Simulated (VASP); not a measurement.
# TiRh (P4/mmm) in VASP: further runs

The runs below take TiRh through relaxation of cell and atoms, relaxation of shape and atoms at fixed volume, with r2SCAN.

All numbers are computed with VASP 6.6.1; they aren't measurements. Logs are shortened: lines on timing, memory, paths and dates and some standing lists are left out, and cuts for length are marked.

## 1. The cell of the first run

It takes space group P4/mmm (No. 123, tetragonal). Conventional cell: a = 2.988 Å, b = 2.988 Å, c = 3.350 Å, α = 90.00°, β = 90.00°, γ = 90.00°. Within 3.6 Å of Ti (site symmetry 4/mmm) lie 8 Rh at 2.70 Å and 6 Ti at 2.99 to 3.35 Å. Rh (site symmetry 4/mmm) has 8 Ti at 2.70 Å and 6 Rh at 2.99 to 3.35 Å within 3.6 Å.

## 2. Relaxation of cell and atoms, r2SCAN

Contents of POSCAR:

```
TiRh
1.0
    2.9880000000      0.0000000000      0.0000000000
    0.0000000000      2.9880000000      0.0000000000
    0.0000000000      0.0000000000      3.3500000000
Ti Rh
1 1
Direct
    0.5000000000      0.5000000000      0.5000000000
    0.0000000000      0.0000000000      0.0000000000
```

Contents of INCAR.step1:

```
PREC     = Accurate       # precision mode
ENCUT    = 600            # plane-wave cutoff, eV
ISMEAR   = 0              # smearing method
SIGMA    = 0.1            # smearing width, eV
LREAL    = False          # projectors in reciprocal space
LASPH    = True           # aspherical terms in the spheres
NELM     = 100            # most SCF steps
GGA      = PE             # functional
ALGO     = Normal         # electronic algorithm
EDIFF    = 1E-4           # SCF threshold, eV
LWAVE    = True           # write WAVECAR
LCHARG   = False          # write CHGCAR
```

Contents of INCAR.step2:

```
PREC     = Accurate       # precision mode
ENCUT    = 600            # plane-wave cutoff, eV
EDIFF    = 1E-6           # SCF threshold, eV
ISMEAR   = 0              # smearing method
SIGMA    = 0.1            # smearing width, eV
LREAL    = False          # projectors in reciprocal space
LASPH    = True           # aspherical terms in the spheres
NELM     = 100            # most SCF steps
ALGO     = Normal         # electronic algorithm
ISIF     = 3              # what is computed and relaxed
LWAVE    = False          # write WAVECAR
LCHARG   = False          # write CHGCAR
METAGGA  = R2SCAN         # meta-GGA
LMIXTAU  = True         
IBRION   = 2              # ionic algorithm
NSW      = 100            # ionic steps
EDIFFG   = -0.005         # ionic threshold
ISTART   = 1
```

Contents of KPOINTS:

```
regular mesh
0
Gamma
  14 14 12
```

Potentials or basis: VASP PAW PBE potentials, release 64 (Ti_sv, Rh_pv).

The run is started by

```bash
$ cat potpaw_PBE.64/Ti_sv/POTCAR potpaw_PBE.64/Rh_pv/POTCAR > POTCAR
$ cp INCAR.step1 INCAR
$ mpirun -np 1 vasp_std > vasp.out
$ cp INCAR.step2 INCAR
$ mpirun -np 1 vasp_std > vasp.out
```

OUTCAR:

```text
PREC = Accurate
   ENCUT = 600
   EDIFF = 1E-6
   ISMEAR = 0
   LREAL = False
   LASPH = True
   NELM = 100
   ISIF = 3
   METAGGA = R2SCAN
   IBRION = 2
   NSW = 100
   EDIFFG = -0.005
   ISTART = 1

 ion  position               nearest neighbor table
   1  0.500  0.500  0.500-   2 2.70   2 2.70   2 2.70   2 2.70   2 2.70   2 2.70   2 2.70   2 2.70

   2  0.000  0.000  0.000-   1 2.70   1 2.70   1 2.70   1 2.70   1 2.70   1 2.70   1 2.70   1 2.70

  LATTYP: Found a simple tetragonal cell.
 ALAT       =     2.9880000000
 C/A-ratio  =     1.1211512718

  Lattice vectors:

 A1 = (   2.9880000000,   0.0000000000,   0.0000000000)
 A2 = (   0.0000000000,   2.9880000000,   0.0000000000)
 A3 = (   0.0000000000,   0.0000000000,   3.3500000000)

Analysis of symmetry for initial positions (statically):
=====================================================================
 Subroutine PRICEL returns:
 Original cell was already a primitive cell.

 Routine SETGRP: Setting up the symmetry group for a
 simple tetragonal supercell.

 Subroutine GETGRP returns: Found 16 space group operations
 (whereof 16 operations were pure point group operations)
 out of a pool of 16 trial point group operations.

The static configuration has the point symmetry D_4h.

Analysis of symmetry for dynamics (positions and initial velocities):
=====================================================================
 Subroutine PRICEL returns:
 Original cell was already a primitive cell.

 Routine SETGRP: Setting up the symmetry group for a
 simple tetragonal supercell.

 Subroutine GETGRP returns: Found 16 space group operations
 (whereof 16 operations were pure point group operations)
 out of a pool of 16 trial point group operations.

The dynamic configuration has the point symmetry D_4h.

 Subroutine INISYM returns: Found 16 space group operations
 (whereof 16 operations are pure point group operations),
 and found     1 'primitive' translations

----------------------------------------------------------------------------------------

                                     Primitive cell

  volume of cell :      29.9093

  direct lattice vectors                    reciprocal lattice vectors
     2.988000000  0.000000000  0.000000000     0.334672021  0.000000000  0.000000000
[... 90 lines left out ...]
   IBRION =      2    ionic relax: 0-MD 1-quasi-New 2-CG
   NFREE  =      1    steps in history (QN), initial steepest desc. (CG)
   ISIF   =      3    stress and relaxation
   ISYM   =      2    0-nonsym 1-usesym 2-fastsym
   POTIM  = 0.5000    time-step for ionic-motion
   TEBEG  =    0.0;   TEEND  =   0.0 temperature during run
   PSTRESS=    0.0 pullay stress
   NELECT =      27.0000    total number of electrons
   NUPDOWN=      -1.0000    fix difference up-down
   EMIN   =  10.00;   EMAX   =-10.00  energy-range for DOS
   EFERMI =   0.00;   METHOD = LEGACY
   ISMEAR =     0;   SIGMA  =   0.10  broadening in eV -4-tet -1-fermi 0-gaus
   EFERMI_NEDOS =   21; number of points for ismear=-14 and -15
   IALGO  =     38    algorithm
   IMIX   =      4    mixing-type and parameters
     AMIX     =   0.40;   BMIX     =  1.00
     AMIX_MAG =   1.60;   BMIX_MAG =  1.00
  volume/ion in A,a.u.               =      14.95       100.92
  Fermi-wavevector in a.u.,A,eV,Ry     =   1.582198  2.989920 34.060139  2.503350
  Thomas-Fermi vector in A             =   2.682157
   LORBIT       =      0    0 simple, 1 ext, 2 COOP (PROOUT), +10 PAW based schemes
   METAGGA = R2SCAN    functional components
   LHFCALC =     F    Hartree Fock is set to
   AEXX    =    0.0000 exact exchange contribution
   IVDW    =     0    specifies the selected vdW correction
   LEPSILON=     F    determine dielectric tensor
   LRPA    =     F    only Hartree local field effects (RPA)
 conjugate gradient relaxation of ions
 non-spin polarized calculation
 Gauss-broadening in eV      SIGMA  =   0.10
  energy-cutoff  :      600.00
  volume of cell :       29.91
 maximum number of plane-waves:      1020
 NGX is ok and might be reduce to    24
   NGX = 11   NGY = 11   NGZ = 13

--------------------------------------- Ionic step        1  -------------------------------------------

 number of electron      26.9999994 magnetization

 Free energy of the ion-electron system (eV)
  ---------------------------------------------------
  ext. energy  EPLUGINS =         0.00000000
  ---------------------------------------------------
  free energy    TOTEN  =       -38.68392037 eV

  energy without entropy =      -38.66957118  energy(sigma->0) =      -38.67674577

------------------------ aborting loop because EDIFF is reached ----------------------------------------

  FORCE on cell =-STRESS in cart. coord.  units (eV):
  Direction    XX          YY          ZZ          XY          YZ          ZX
  --------------------------------------------------------------------------------------
  -------------------------------------------------------------------------------------
  Total       -0.4770367     -0.4770367     -0.2202521      0.0000000      0.0000000      0.0000000
  in kB      -25.5538519    -25.5538519    -11.7984423      0.0000000      0.0000000      0.0000000
  external PRESSURE =     -20.9687154 kB  Pullay stress =       0.0000000 kB
[... 275 lines left out ...]
--------------------------------------- Ionic step        9  -------------------------------------------

 number of electron      27.0000002 magnetization

 Free energy of the ion-electron system (eV)
  ---------------------------------------------------
  ext. energy  EPLUGINS =         0.00000000
  ---------------------------------------------------
  free energy    TOTEN  =       -38.68883568 eV

  energy without entropy =      -38.67387490  energy(sigma->0) =      -38.68135529

 E-fermi :  10.8852     XC(G=0): -14.0279

 val. band max:       10.8847482520   @ k =   0.2143   0.0714   0.5000
 cond. band min:      10.8912415068   @ k =   0.5000   0.1429   0.3333
 fundamental gap:      0.0064932548
 Fermi energy:        10.8852056076

 k-point     1 :       0.0000    0.0000    0.0000
  band No.  band energies     occupation
      1     -49.0052      2.00000
      2     -37.3883      2.00000
      3     -37.3424      2.00000
      4     -37.3424      2.00000
      5     -24.1501      2.00000
      6     -24.0288      2.00000
[... 457 lines left out ...]
      4     -37.3646      2.00000
      5     -24.2834      2.00000
      6     -24.1313      2.00000
[... 9 lines left out ...]
     16      11.9340      0.00000
     17      12.5184      0.00000

 [... further k-points ...]
[... 5 lines left out ...]
  --------------------------------------------------------------------------------------
  -------------------------------------------------------------------------------------
  Total       -0.0022560     -0.0022560     -0.0023995      0.0000000      0.0000000      0.0000000
  in kB       -0.1223009     -0.1223009     -0.1300825      0.0000000      0.0000000      0.0000000
  external PRESSURE =      -0.1248948 kB  Pullay stress =       0.0000000 kB
[... 17 lines left out ...]
  FREE ENERGIE OF THE ION-ELECTRON SYSTEM (eV)
  ---------------------------------------------------
  free  energy   TOTEN  =       -38.6888356818 eV

  energy  without entropy=      -38.6738748993  energy(sigma->0) =      -38.68135529

 reached required accuracy - stopping structural energy minimisation
```

OSZICAR.step1:

```text
N       E                     dE             d eps       ncg     rms          rms(c)
DAV:   1     0.315769872340E+03    0.31577E+03   -0.16896E+04  8568   0.208E+03
DAV:   2     0.367574243691E+01   -0.31209E+03   -0.30858E+03  8767   0.565E+02
DAV:   3    -0.179639849090E+02   -0.21640E+02   -0.21173E+02 15127   0.129E+02
DAV:   4    -0.187266898018E+02   -0.76270E+00   -0.76088E+00  9883   0.207E+01
DAV:   5    -0.187567132167E+02   -0.30023E-01   -0.30007E-01 13133   0.314E+00    0.119E+01
DAV:   6    -0.179092855859E+02    0.84743E+00   -0.24352E+01 11257   0.371E+01    0.121E+01
DAV:   7    -0.168019049755E+02    0.11074E+01   -0.19011E+01 11571   0.278E+01    0.385E+00
DAV:   8    -0.165648926223E+02    0.23701E+00   -0.14504E+00 11864   0.909E+00    0.126E+00
DAV:   9    -0.165725559636E+02   -0.76633E-02   -0.77725E-02 11835   0.201E+00    0.700E-01
DAV:  10    -0.165705456086E+02    0.20104E-02   -0.24820E-02 11068   0.142E+00    0.136E-01
DAV:  11    -0.165707262534E+02   -0.18064E-03   -0.85240E-04 10273   0.307E-01    0.117E-01
DAV:  12    -0.165705128985E+02    0.21335E-03   -0.88459E-04  9101   0.199E-01    0.349E-02
DAV:  13    -0.165705081953E+02    0.47032E-05   -0.39468E-05  4603   0.630E-02
   1 F= -.16570508E+02 E0= -.16562858E+02  d E =-.153007E-01
```

Wall time 68 min (1 thread of Oxide Virtual Turin-like, shared host); peak memory 0.26 GiB.

What came out:

```
Free energy                           : -38.6888 eV
Relaxed volume                        : 14.78 Å³/atom
Relaxed cell                          : a = 2.952 Å, b = 2.952 Å, c = 3.392 Å, α = 90.00°, β = 90.00°, γ = 90.00°
Space group after relaxing (to 0.1 Å) : P4/mmm (No. 123)
Energy gained by relaxing             : 2.5 meV/atom
Ionic steps                           : 9
Pressure after relaxing               : 0.0 GPa
Band gap on the k mesh                : zero (an odd number of electrons rules out a gap without spin polarisation)
```

Step by step:
| step | energy change (eV) | largest force (eV/Å) | pressure (GPa) | volume (Å³) |
| --- | --- | --- | --- | --- |
| 1 | 0.0000 | 0.0000 | -2.10 | 29.91 |
| 2 | 0.0018 | 0.0000 | 3.57 | 29.07 |
| 3 | -0.0030 | 0.0000 | 0.27 | 29.53 |
| 4 | -0.0030 | 0.0000 | 0.14 | 29.54 |
| 5 | -0.0038 | 0.0000 | 0.09 | 29.54 |
| 6 | -0.0048 | 0.0000 | 0.00 | 29.55 |
| 7 | -0.0035 | 0.0000 | -0.05 | 29.56 |
| 8 | -0.0049 | 0.0000 | -0.01 | 29.55 |
| 9 | -0.0049 | 0.0000 | -0.01 | 29.55 |

Final structure:
```
Ti Rh
1.0
     2.95167    0.00000    0.00000
     0.00000    2.95167    0.00000
     0.00000    0.00000    3.39217
Ti Rh
1 1
Cartesian
  1.4758 1.4758 1.6961
  2.9517 0.0000 0.0000
```

Levels at points of the mesh, in eV from the Fermi level:
```tsv
k point	band 10	band 11	band 12	band 13	band 14	band 15	band 16	band 17
(0.00, 0.00, 0.00)	-5.36	-2.62	-2.62	-1.80	0.29	1.41	2.70	2.77
(0.50, 0.00, 0.00)	-3.39	-3.36	-2.61	-1.83	-0.88	-0.32	0.75	1.42
(0.50, 0.50, 0.00)	-4.53	-4.53	-0.31	0.87	1.52	1.52	2.28	2.97
(0.00, 0.00, 0.50)	-4.14	-2.39	-2.39	-1.44	-1.31	-0.72	0.92	0.92
(0.50, 0.00, 0.50)	-3.43	-3.24	-1.56	0.25	0.43	0.45	0.76	2.71
(0.50, 0.50, 0.50)	-4.15	-2.22	-1.62	-1.62	-1.13	-0.28	2.42	3.09
```

Caveat: the PAW data sets were made with another functional, which shifts forces and pressure a little.

## 3. Relaxation of shape and atoms at fixed volume, r2SCAN (13.83 Å³/atom)

This run uses another cell than the first one, of 13.83 Å³/atom.

Contents of POSCAR:

```
TiRh
1.0
    2.8887730325      0.0000000000      0.0000000000
    0.0000000000      2.8887730325      0.0000000000
    0.0000000000      0.0000000000      3.3151020010
Ti Rh
1 1
Direct
    0.5000000000      0.5000000000      0.5000000000
    0.0000000000      0.0000000000      0.0000000000
```

Contents of INCAR.step1:

```
PREC = Accurate ; ENCUT = 600
ISMEAR = 0 ; SIGMA = 0.1
LREAL = False ; LASPH = True
NELM = 100 ; GGA = PE
ALGO = Normal ; EDIFF = 1E-4
LWAVE = True ; LCHARG = False
```

Contents of INCAR.step2:

```
PREC = Accurate ; ENCUT = 600
EDIFF = 1E-7 ; ISMEAR = 0
SIGMA = 0.1 ; LREAL = False
LASPH = True ; NELM = 100
ALGO = Normal ; ISIF = 4
LWAVE = False ; LCHARG = False
METAGGA = R2SCAN ; LMIXTAU = True
IBRION = 2 ; NSW = 50
EDIFFG = -0.01 ; ISTART = 1
```

Contents of KPOINTS:

```
Automatic mesh
0
Gamma
  14 14 12
```

Potentials or basis: VASP PAW PBE potentials, release 64 (Ti_sv, Rh_pv).

The run is started by

```bash
$ cat potpaw_PBE.64/Ti_sv/POTCAR potpaw_PBE.64/Rh_pv/POTCAR > POTCAR
$ cp INCAR.step1 INCAR
$ mpirun -np 1 vasp_std > vasp.out
$ cp INCAR.step2 INCAR
$ mpirun -np 1 vasp_std > vasp.out
```

Run time: 8 min. Hardware: 1 thread of Oxide Virtual Turin-like, shared host; peak memory 0.25 GiB.

It converged, with:

```yaml
Free_energy: -38.6007 eV
Pressure_after_relaxing: 15.6 GPa
Band_gap_on_the_k_mesh: zero (an odd number of electrons rules out a gap without spin polarisation)
```

Stress tensor (GPa, compression positive):
```
15.54  0.00  0.00
 0.00 15.54  0.00
 0.00  0.00 15.68
```

Final structure:
```cif
data_structure
_symmetry_space_group_name_H-M 'P 1'
_symmetry_Int_Tables_number 1
_cell_length_a 2.8888
_cell_length_b 2.8888
_cell_length_c 3.3151
_cell_angle_alpha 90.000
_cell_angle_beta 90.000
_cell_angle_gamma 90.000
_cell_volume 27.66
loop_
_atom_site_label
_atom_site_type_symbol
_atom_site_fract_x
_atom_site_fract_y
_atom_site_fract_z
_atom_site_occupancy
Ti1 Ti 0.50000 0.50000 0.50000 1
Rh1 Rh 0.00000 0.00000 0.00000 1
```

Levels at points of the mesh, in eV from the Fermi level:
```csv
k point,band 11,band 12,band 13,band 14,band 15,band 16
"(0.00, 0.00, 0.00)",-2.84,-2.84,-1.94,0.29,1.52,2.96
"(0.50, 0.00, 0.00)",-3.49,-2.83,-1.97,-1.06,-0.36,0.77
"(0.50, 0.50, 0.00)",-4.93,-0.29,0.98,1.68,1.68,2.47
"(0.00, 0.00, 0.50)",-2.57,-2.57,-1.54,-1.51,-0.68,0.98
"(0.50, 0.00, 0.50)",-3.54,-1.67,0.31,0.51,0.57,0.81
"(0.50, 0.50, 0.50)",-2.42,-1.76,-1.76,-1.20,-0.27,2.62
```

Caveat: the PAW data sets were made with another functional, which shifts forces and pressure a little.
